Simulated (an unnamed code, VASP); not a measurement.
# H22C19O (amorphous poly(phenylene vinylene) with methanol at 400 K): VASP beside the unnamed code

Aim: how closely do two programs agree when they are given the same cell, functional and k mesh? The cell is taken from a series of runs on this material, whose earlier steps may have relaxed, scaled, displaced or heated it; both programs get it as it stands.

Program: the unnamed code. Level of theory: plane waves, with VASP 6.6.1 beside it; PBEsol. Results are calculated unless marked as measured.

## 1. Set-up

The cell holds 168 atoms: 76 C, 88 H and 4 O. Cell: a = 12.095 Å, b = 12.095 Å, c = 12.095 Å, α = 90.0°, β = 90.0°, γ = 90.0°. As first built, before any earlier steps moved the atoms or strained the cell (in the runner's words): 4 poly(phenylene vinylene) chains of 2 units, 4 methanol placed at random, at 1 g/cm^3; overlaps pushed apart, then 20 ps at 800 K with MMFF94 bonds, angles, torsions, charges and radii (Halgren, J. Comput. Chem. 17, 490 (1996)) in harmonic and 12-6 forms; charges of ions scaled by 0.8. Snapshot after 30 ps at 400 K and fixed volume.

## 2. The unnamed code: single point, PBEsol

The unnamed code runs on its default PAW (the set named soft_2) files.

A single point takes one fixed geometry, so differences don't come from the geometry; what else differs is listed under the comparison.

input.yaml

```yaml
crystal:
  lattice:
    - [12.095, 0.0, 0.0]
    - [0.0, 12.095, 0.0]
    - [0.0, 0.0, 12.095]
  atoms:
    - { symbol: C, position: [0.96182, 0.10164, 0.31395] }
    - { symbol: C, position: [0.85928, 0.05757, 0.36811] }
    - { symbol: C, position: [0.76832, 0.02482, 0.30546] }
    - { symbol: C, position: [0.6792, 0.97616, 0.35988] }
    - { symbol: C, position: [0.68152, 0.95282, 0.47291] }
    - { symbol: C, position: [0.77544, 0.98745, 0.53242] }
    - { symbol: C, position: [0.86365, 0.03888, 0.48219] }
    - { symbol: C, position: [0.58538, 0.90137, 0.51746] }
    - { symbol: C, position: [0.57006, 0.90298, 0.62595] }
    - { symbol: C, position: [0.4676, 0.85895, 0.66136] }
    - { symbol: C, position: [0.4265, 0.75701, 0.62022] }
    - { symbol: C, position: [0.33782, 0.69629, 0.66929] }
    - { symbol: C, position: [0.28022, 0.74802, 0.75211] }
    - { symbol: C, position: [0.31547, 0.85598, 0.78975] }
    - { symbol: C, position: [0.40894, 0.9067, 0.74958] }
    - { symbol: C, position: [0.18408, 0.70132, 0.806] }
    - { symbol: C, position: [0.12616, 0.60964, 0.7685] }
    - { symbol: C, position: [0.03224, 0.57065, 0.83993] }
    - { symbol: H, position: [0.97719, 0.04099, 0.24578] }
    - { symbol: H, position: [0.94662, 0.18126, 0.28454] }
    - { symbol: H, position: [0.03408, 0.10654, 0.36745] }
    - { symbol: H, position: [0.76586, 0.04478, 0.21645] }
    - { symbol: H, position: [0.59915, 0.96692, 0.31675] }
    - { symbol: H, position: [0.77668, 0.99333, 0.62049] }
    - { symbol: H, position: [0.93347, 0.07243, 0.52666] }
    - { symbol: H, position: [0.52989, 0.86555, 0.45358] }
    - { symbol: H, position: [0.6187, 0.94173, 0.68872] }
    - { symbol: H, position: [0.47526, 0.70906, 0.55837] }
    - { symbol: H, position: [0.30986, 0.61531, 0.64913] }
    - { symbol: H, position: [0.26888, 0.894, 0.85984] }
[... 132 atom lines left out ...]
    - { symbol: C, position: [0.27562, 0.1607, 0.47057] }
    - { symbol: O, position: [0.27991, 0.2615, 0.5206] }
    - { symbol: H, position: [0.20041, 0.15764, 0.41746] }
    - { symbol: H, position: [0.35266, 0.1426, 0.42794] }
    - { symbol: H, position: [0.2705, 0.09106, 0.52972] }
    - { symbol: H, position: [0.20292, 0.2728, 0.54301] }
kpoints:
  mp_grid: { grid: [1, 1, 1] }
hamiltonian:
  xc: pbesol
scf:
  occupations: { method: gaussian, width: 0.05 }
output:
  forces: true
  stress: true
  populations: true
  dos:
    method: { smearing: { sigma: 0.08 } }
    de: 0.1
    projected: { site_lists: { C: [C], H: [H], O: [O] } }
  eigenvalues: true
```

On the command line:

```sh
dft run input.yaml --threads 4 --pin off --max-ram 8192MiB --backend cpu --events-out ev --progress --plain --runs-dir out
```

Numbers of over 12 decimals in the logs are rounded to 6 here.

What it wrote:

```text
Engine: dft, aarch64-unknown-linux-gnu
Pseudopotentials: kind: paw
Pseudopotential: C, paw, valence charge 4, recommended cutoff 420 eV (normal), C.paw
Pseudopotential: H, paw, valence charge 1, recommended cutoff 420 eV (normal), H.paw
Pseudopotential: O, paw, valence charge 6, recommended cutoff 420 eV (normal), O.paw
Functional definition: PBEsol
  exchange = pbesol_x
  correlation = pbesol_c
Crystal: 168 atoms, lattice volume = 1769.366 Å³
Basis set: ecut = 420 eV, 34505 PW (Γ), exchange–correlation on 162×162×162 points (8 copies of the dense FFT grid, shifted against one another)
Bands: 376, of which v1, the nominal top of the filled ones, is band 208 counted from 1 (207 counted from 0)
Symmetry: 1 space group operations
Space group: P1 (ITA 1), of the structure as read, at distance tolerance 1.2e-4 Å
k-points: 1
Non-local potential: C, projectors of the file, l = 0: 2, l = 1: 2, l = 2: 1
Non-local potential: H, projectors of the file, l = 0: 2, l = 1: 1
Non-local potential: O, projectors of the file, l = 0: 2, l = 1: 2, l = 2: 1
PAW form: soft (Blöchl's): semilocal exchange-correlation on the pseudo side does not see the compensation charge
PAW frozen core: C, regenerated for the run's functional, and the local potential with it (the file was generated under x = pbe(κ = 0.804, μ = 0.219515), c = pbe(β = 0.066725))
PAW frozen core: O, regenerated for the run's functional, and the local potential with it (the file was generated under x = pbe(κ = 0.804, μ = 0.219515), c = pbe(β = 0.066725))
PAW one-centre angular grid: C, 110 points (default); XC on 64 Gauss nodes
PAW one-centre angular grid: H, 110 points (default); XC on 64 Gauss nodes
PAW one-centre angular grid: O, 110 points (default); XC on 64 Gauss nodes
Initial density: superposition of atomic densities (neutral atoms: chi_scale 0, normalization atom), corrected by the library's trained network
Initial wavefunctions: pseudopotential atomic-orbital guess
Functional: x = pbesol(κ = 0.804, μ = 0.123457), c = pbesol(β = 0.046)
SCF iter   1: F=—  HF=-22360.746980 eV  |F-HF|=—  |Δ(HF+E_count)|=         —  Δρ=5.05e-3  dr2=5.11e-1  ethr=1.77e-3  ⟨swp⟩=5.0  Hψ=1555  notcnv=0  defer=146
preconditioner: auto → Resta (q_TF=auto, 2.143 Å⁻¹)  ε∞=2.5  [insulator: Δε(μ)=2.256 eV  Ē_g=14.787 eV  σ=0.050 eV  W_gap=1.00  n_scr=304 (ndim 8)  ℏωp=17.8 eV  f_vac=0.211  D(μ)=0.00/eV (n_scr^D=0)  ε∞_Penn≈2.5]
SCF iter   2: F=—  HF=-22360.676799 eV  |F-HF|=—  |Δ(HF+E_count)|=   7.02e-2  Δρ=2.40e-3  dr2=1.02e-1  ethr=1.23e-4  ⟨swp⟩=3.0  Hψ=598  notcnv=0  defer=163
SCF iter   3: F=—  HF=-22360.687145 eV  |F-HF|=—  |Δ(HF+E_count)|=   1.03e-2  Δρ=7.80e-4  dr2=1.82e-2  ethr=2.45e-5  ⟨swp⟩=2.0  Hψ=373  notcnv=0  defer=163
SCF iter   4: F=—  HF=-22360.690023 eV  |F-HF|=—  |Δ(HF+E_count)|=   2.88e-3  Δρ=2.69e-4  dr2=2.33e-3  ethr=4.37e-6  ⟨swp⟩=2.0  Hψ=407  notcnv=0  defer=163
SCF iter   5: F=—  HF=-22360.691309 eV  |F-HF|=—  |Δ(HF+E_count)|=   1.29e-3  Δρ=1.38e-4  dr2=5.33e-4  ethr=5.59e-7  ⟨swp⟩=2.0  Hψ=413  notcnv=0  defer=163
SCF iter   6: F=—  HF=-22360.691499 eV  |F-HF|=—  |Δ(HF+E_count)|=   1.90e-4  Δρ=4.64e-5  dr2=5.21e-5  ethr=1.28e-7  ⟨swp⟩=2.0  Hψ=413  notcnv=0  defer=163
SCF iter   7: F=—  HF=-22360.694068 eV  |F-HF|=—  |Δ(HF+E_count)|=   2.57e-3  Δρ=2.04e-5  dr2=9.49e-6  ethr=1.25e-8  ⟨swp⟩=2.0  Hψ=573  notcnv=0  defer=164
SCF iter   8: F=—  HF=-22360.694073 eV  |F-HF|=—  |Δ(HF+E_count)|=   4.67e-6  Δρ=6.30e-6  dr2=8.82e-7  ethr=2.28e-9  ⟨swp⟩=2.0  Hψ=407  notcnv=0  defer=164
SCF iter   9: F=—  HF=-22360.694074 eV  |F-HF|=—  |Δ(HF+E_count)|=   9.80e-7  Δρ=3.06e-6  dr2=2.42e-7  ethr=2.12e-10  ⟨swp⟩=2.0  Hψ=418  notcnv=0  defer=164
SCF iter  10: F=-22360.694074 eV  HF=-22360.694074 eV  |F-HF|=2.02e-8  |Δ(HF+E_count)|=   1.25e-7  Δρ=9.66e-7  dr2=2.35e-8  ethr=2.40e-11  ⟨swp⟩=17.0  Hψ=2664  notcnv=0
SCF 1 converged in 10 iterations: F = -22360.694074 eV  dr2 = 2.35e-8
  greatest PAW one-centre occupation: 0.864 electrons in one spin orbital (limit 2), on the O atom at site 163 (counted from 0), in its partial waves of l = 0
SCF converged after 10 iterations
Free energy (F): -22360.694074 eV
Harris-Foulkes:  -22360.694074 eV  (|F-HF|=2.02e-8)
Internal energy: -22360.694074 eV  (E = F + TS)
E sigma→0 (E₀):  -22360.694074 eV
Fermi energy:    1.392188 eV
--- Per-component energies (eV) ---
  E_band       = -2959.808345
  E_kinetic    = 8819.332226
  E_local      = -26355.578349  (includes V_loc(G=0)·N_el)
  E_nonlocal   = 2441.274491
  E_hartree    = 9365.312255
  E_xc         = -4672.217339
  E_vxc        = -5858.890598  (∫ρ·V_xc dr)
  E_paw        = -7918.101170  (= ΣΔE_a)
  E_vpaw       = -736.462722  (= ΣTr[D̂ρ^β])
  E_aug_tail   = -0.108257  (compensation charges beyond the density's cutoff)
  E_ewald      = -4042.352722
  E_core_change = 1.744790  (= ΣΔE_core)
  E_smearing   = -0.000000  (= −TS)
[...]
atom 150  H      0.35051298     2.24958414    -0.72704612
  atom 151  C      2.27784116    -0.21648363     0.46578040
  atom 152  O     -1.07495097    -0.05747937     0.83612840
  atom 153  H     -1.60134671    -1.47573427     0.74934767
  atom 154  H     -0.34879583     1.78781698    -1.52941168
  atom 155  H     -0.28708764     0.14199600     0.08000639
  atom 156  H      1.08038258    -0.17322314    -0.56463147
  atom 157  C     -0.86351809    -1.64759831     3.17076973
  atom 158  O     -1.54913884     1.66645738    -0.24148453
  atom 159  H      0.95683310     0.71242594    -1.29269341
  atom 160  H     -0.85358812    -1.10529297    -2.62647187
  atom 161  H      1.69086361    -0.19345466     0.52172664
  atom 162  H      0.44276919     0.43535925     0.56582922
  atom 163  C     -0.51758866    -1.94216049    -0.41536714
  atom 164  O      0.04943767     1.48147860     0.87117277
  atom 165  H      0.55900946    -0.40596651    -0.30264447
  atom 166  H      0.21152369     0.16991179    -0.72164400
  atom 167  H     -0.27197119    -0.06128569     0.21546975
  atom 168  H      0.23374883     0.56480976     0.18442043
  max |Σ_I F_I| component: 5.39e-5 eV/Å
--- Stress (GPa, compression-positive) ---
        4.159029      -0.473680       0.060788
       -0.473680       1.197214       0.190702
        0.060788       0.190702       4.172412
  P = ⅓ Tr σ = 3.1762 GPa (31.762 kbar)
--- Band table (eV) ---
  k-point 0: bands = [... 204 lower, -0.1907, -0.1458, 0.0270, 0.3230, 2.4613, 2.6029, 2.7027, 3.2190, ... 164 higher]
--- Löwdin populations: 168 sites ---
  site symbol       q [e]
     0      C      4.4853
     1      C      3.9295
     2      C      4.1608
     3      C      4.1373
     4      C      3.9706
     5      C      4.1416
     6      C      4.1314
     7      C      4.1235
     8      C      4.1295
     9      C      3.9615
    10      C      4.1313
    11      C      4.1213
    12      C      3.9626
    13      C      4.1435
    14      C      4.1441
    15      C      4.1582
    16      C      4.0988
    17      C      4.4536
    18      H      0.8069
    19      H      0.7754
    20      H      0.8102
    21      H      0.8130
    22      H      0.8277
    23      H      0.8141
[...]
160      H      0.7971
   161      H      0.6057
   162      C      4.2167
   163      O      6.5071
   164      H      0.8392
   165      H      0.8153
   166      H      0.8277
   167      H      0.6076
  spilling = 0.011884 (of n_electrons = 416.000000)
```

Run time: 28 s. Hardware: 4 threads of Arm Neoverse V2, shared host; peak memory 2.1 GiB.

The column dr2 measures how far the density is from self-consistency, as an energy; F and HF (Harris–Foulkes) agree once it is small.

## 3. VASP: single point, PBEsol

The same cell, functional, mesh and smearing now go to VASP, with its own data sets.

Lines of VASP's logs that name or quote its potential files are left out.

INCAR

```
SYSTEM = H22C19O
PREC = Accurate
ENCUT = 600
EDIFF = 1E-06
NELM = 120
ISMEAR = 0
SIGMA = 0.05
LREAL = Auto
ALGO = Normal
GGA = PS
NBANDS = 325
LORBIT = 11
LWAVE = .FALSE.
LCHARG = .FALSE.
ISIF = 2
LASPH = .TRUE.
GGA_COMPAT = .FALSE.
EFERMI = MIDGAP
```

POSCAR

```
H22C19O
1.0
   12.0950000000      0.0000000000      0.0000000000
    0.0000000000     12.0950000000      0.0000000000
    0.0000000000      0.0000000000     12.0950000000
C H O
76 88 4
Direct
    0.9618200000      0.1016400000      0.3139500000
    0.8592800000      0.0575700000      0.3681100000
    0.7683200000      0.0248200000      0.3054600000
    0.6792000000      0.9761600000      0.3598800000
    0.6815200000      0.9528200000      0.4729100000
    0.7754400000      0.9874500000      0.5324200000
    0.8636500000      0.0388800000      0.4821900000
    0.5853800000      0.9013700000      0.5174600000
    0.5700600000      0.9029800000      0.6259500000
    0.4676000000      0.8589500000      0.6613600000
    0.4265000000      0.7570100000      0.6202200000
    0.3378200000      0.6962900000      0.6692900000
    0.2802200000      0.7480200000      0.7521100000
    0.3154700000      0.8559800000      0.7897500000
    0.4089400000      0.9067000000      0.7495800000
    0.1840800000      0.7013200000      0.8060000000
    0.1261600000      0.6096400000      0.7685000000
    0.0322400000      0.5706500000      0.8399300000
    0.4297700000      0.5094500000      0.3474500000
    0.3183100000      0.4997200000      0.2953000000
    0.2986500000      0.4300700000      0.2124200000
    0.1952100000      0.4174000000      0.1602900000
    0.1090900000      0.4821000000      0.1960900000
    0.1231900000      0.5578900000      0.2785000000
    0.2266000000      0.5597700000      0.3307700000
    0.9955900000      0.4698800000      0.1601800000
    0.9606400000      0.3844100000      0.1038300000
    0.8436300000      0.3884300000      0.0669200000
    0.7610600000      0.3679900000      0.1433500000
    0.6546700000      0.3793700000      0.1145900000
[... 132 atom lines left out ...]
    0.2705000000      0.0910600000      0.5297200000
    0.2029200000      0.2728000000      0.5430100000
    0.4887700000      0.5044700000      0.6290000000
    0.7917200000      0.1414700000      0.9518500000
    0.5299500000      0.3071200000      0.5260900000
    0.2799100000      0.2615000000      0.5206000000
```

KPOINTS

```
Automatic mesh
0
Gamma
1 1 1
0 0 0
```

Potentials, in the order of the species: C, H and O (PBE family, release 64).

On the command line:

```sh
export OMP_NUM_THREADS=3
mpirun -np 1 vasp_gam
```

What it wrote:

```text
[banner, memory and clock lines left out]
running    1 mpi-ranks, on    1 nodes
[...]
Offloading initialized ...    1 GPUs detected
[...]
|                                                                             |
|               ----> ADVICE to this user running VASP <----                  |
|                                                                             |
|     You enforced a specific xc type in the INCAR file but a different       |
|     [... a line on the potential file left out ...]
|     I HOPE YOU KNOW WHAT YOU ARE DOING!                                     |
|                                                                             |

 LDA part: xc-table for (Slater+PW92), standard interpolation
 POSCAR, INCAR and KPOINTS ok, starting setup
[...]
entering main loop
       N       E                     dE             d eps       ncg     rms          rms(c)
DAV:   1     0.292098937164E+04    0.29210E+04   -0.22644E+05   658   0.131E+03
DAV:   2    -0.771100842409E+03   -0.36921E+04   -0.34639E+04   823   0.284E+02
DAV:   3    -0.113909402143E+04   -0.36799E+03   -0.36415E+03   812   0.899E+01
DAV:   4    -0.114884705916E+04   -0.97530E+01   -0.97195E+01   812   0.166E+01
[...]
DAV:  17    -0.104587397933E+04   -0.83476E-05   -0.24559E-05   812   0.121E-02    0.552E-03
DAV:  18    -0.104587398120E+04   -0.18626E-05   -0.81031E-06   836   0.748E-03    0.269E-03
DAV:  19    -0.104587398195E+04   -0.75215E-06   -0.23966E-06   684   0.347E-03
   1 F= -.10458740E+04 E0= -.10458740E+04  d E =0.000000E+00
```

From OUTCAR (step 3):

```text
  FREE ENERGIE OF THE ION-ELECTRON SYSTEM (eV)
  ---------------------------------------------------
  free  energy   TOTEN  =     -1045.8739819489 eV

  energy  without entropy=    -1045.8739819489  energy(sigma->0) =    -1045.87398195
```

The run ends at a pressure of 3.26 GPa, with forces up to 6.4 eV/Å.

## 4. Differences

Known differences besides the potentials themselves: the cutoff is 420 eV in the unnamed code and 600 eV in VASP (PREC = Accurate, projectors in real space); the unnamed code makes its cores anew for this functional, VASP keeps those of its PBE data sets. Total energies have different zeros and are not compared.

The two programs side by side:

```
              quantity  unnamed  VASP  difference
        pressure (GPa)    3.18   3.26       -0.08
gap on the k mesh (eV)   2.138  2.138      +0.001
```

Forces on 9 of the 168 atoms, those with the largest forces and the largest differences (eV/Å; atoms numbered as in POSCAR):

```
atom         unnamed x, y, z            VASP x, y, z
 C28    2.447, -1.819, 5.567    2.485, -1.826, 5.580
 C30   -1.202, -0.607, 3.462   -1.235, -0.614, 3.491
 C33    0.587, 1.005, -4.797    0.615, 1.012, -4.834
 C47     3.971, 1.694, 1.325     3.927, 1.679, 1.329
 C56   -1.438, -0.265, 4.418   -1.429, -0.262, 4.449
 C63   -2.234, 2.107, -3.096   -2.201, 2.114, -3.121
 C75   -0.864, -1.648, 3.171   -0.773, -1.816, 3.147
 C76  -0.518, -1.942, -0.415  -0.493, -2.118, -0.510
O168     0.049, 1.481, 0.871     0.139, 1.633, 0.926
```

The forces differ by 29 meV/Å r.m.s., which is 2.6 % of the r.m.s. force of 1.107 eV/Å (both taken over all components). A gap on the mesh is an upper bound, since the band edges may lie between its points.

## 5. Summary of results

* r.m.s. force difference (single point, PBEsol): 2.6 % of the r.m.s. force

The r.m.s. force difference is 2.6 % of the r.m.s. force (single point, PBEsol), within the 3 % picked in this series as the mark of a large difference. How closely two codes agree says nothing of how well the functional describes the real material.

[Lines on the potential files, build, host, timing and source positions are cut from VASP's logs without a mark.]

[Logs are printed without paths, hosts, clocks, repeated set-up lines and the standing remarks that a program may print on its own settings, such as how far it seeks lower states.]

[Hosts, paths, dates, database ids (printed as entryN), source tags and the programs' standing remarks are cut or masked in the printed files.]

[VASP runs that did not converge can be left out without a line of their own.]

[The MMFF94 radii named for the starting cell were scaled by 0.96; in molecules described by MMFF94, hydrogen bound to N, O or S took a small fixed 12-6 site in their place.]
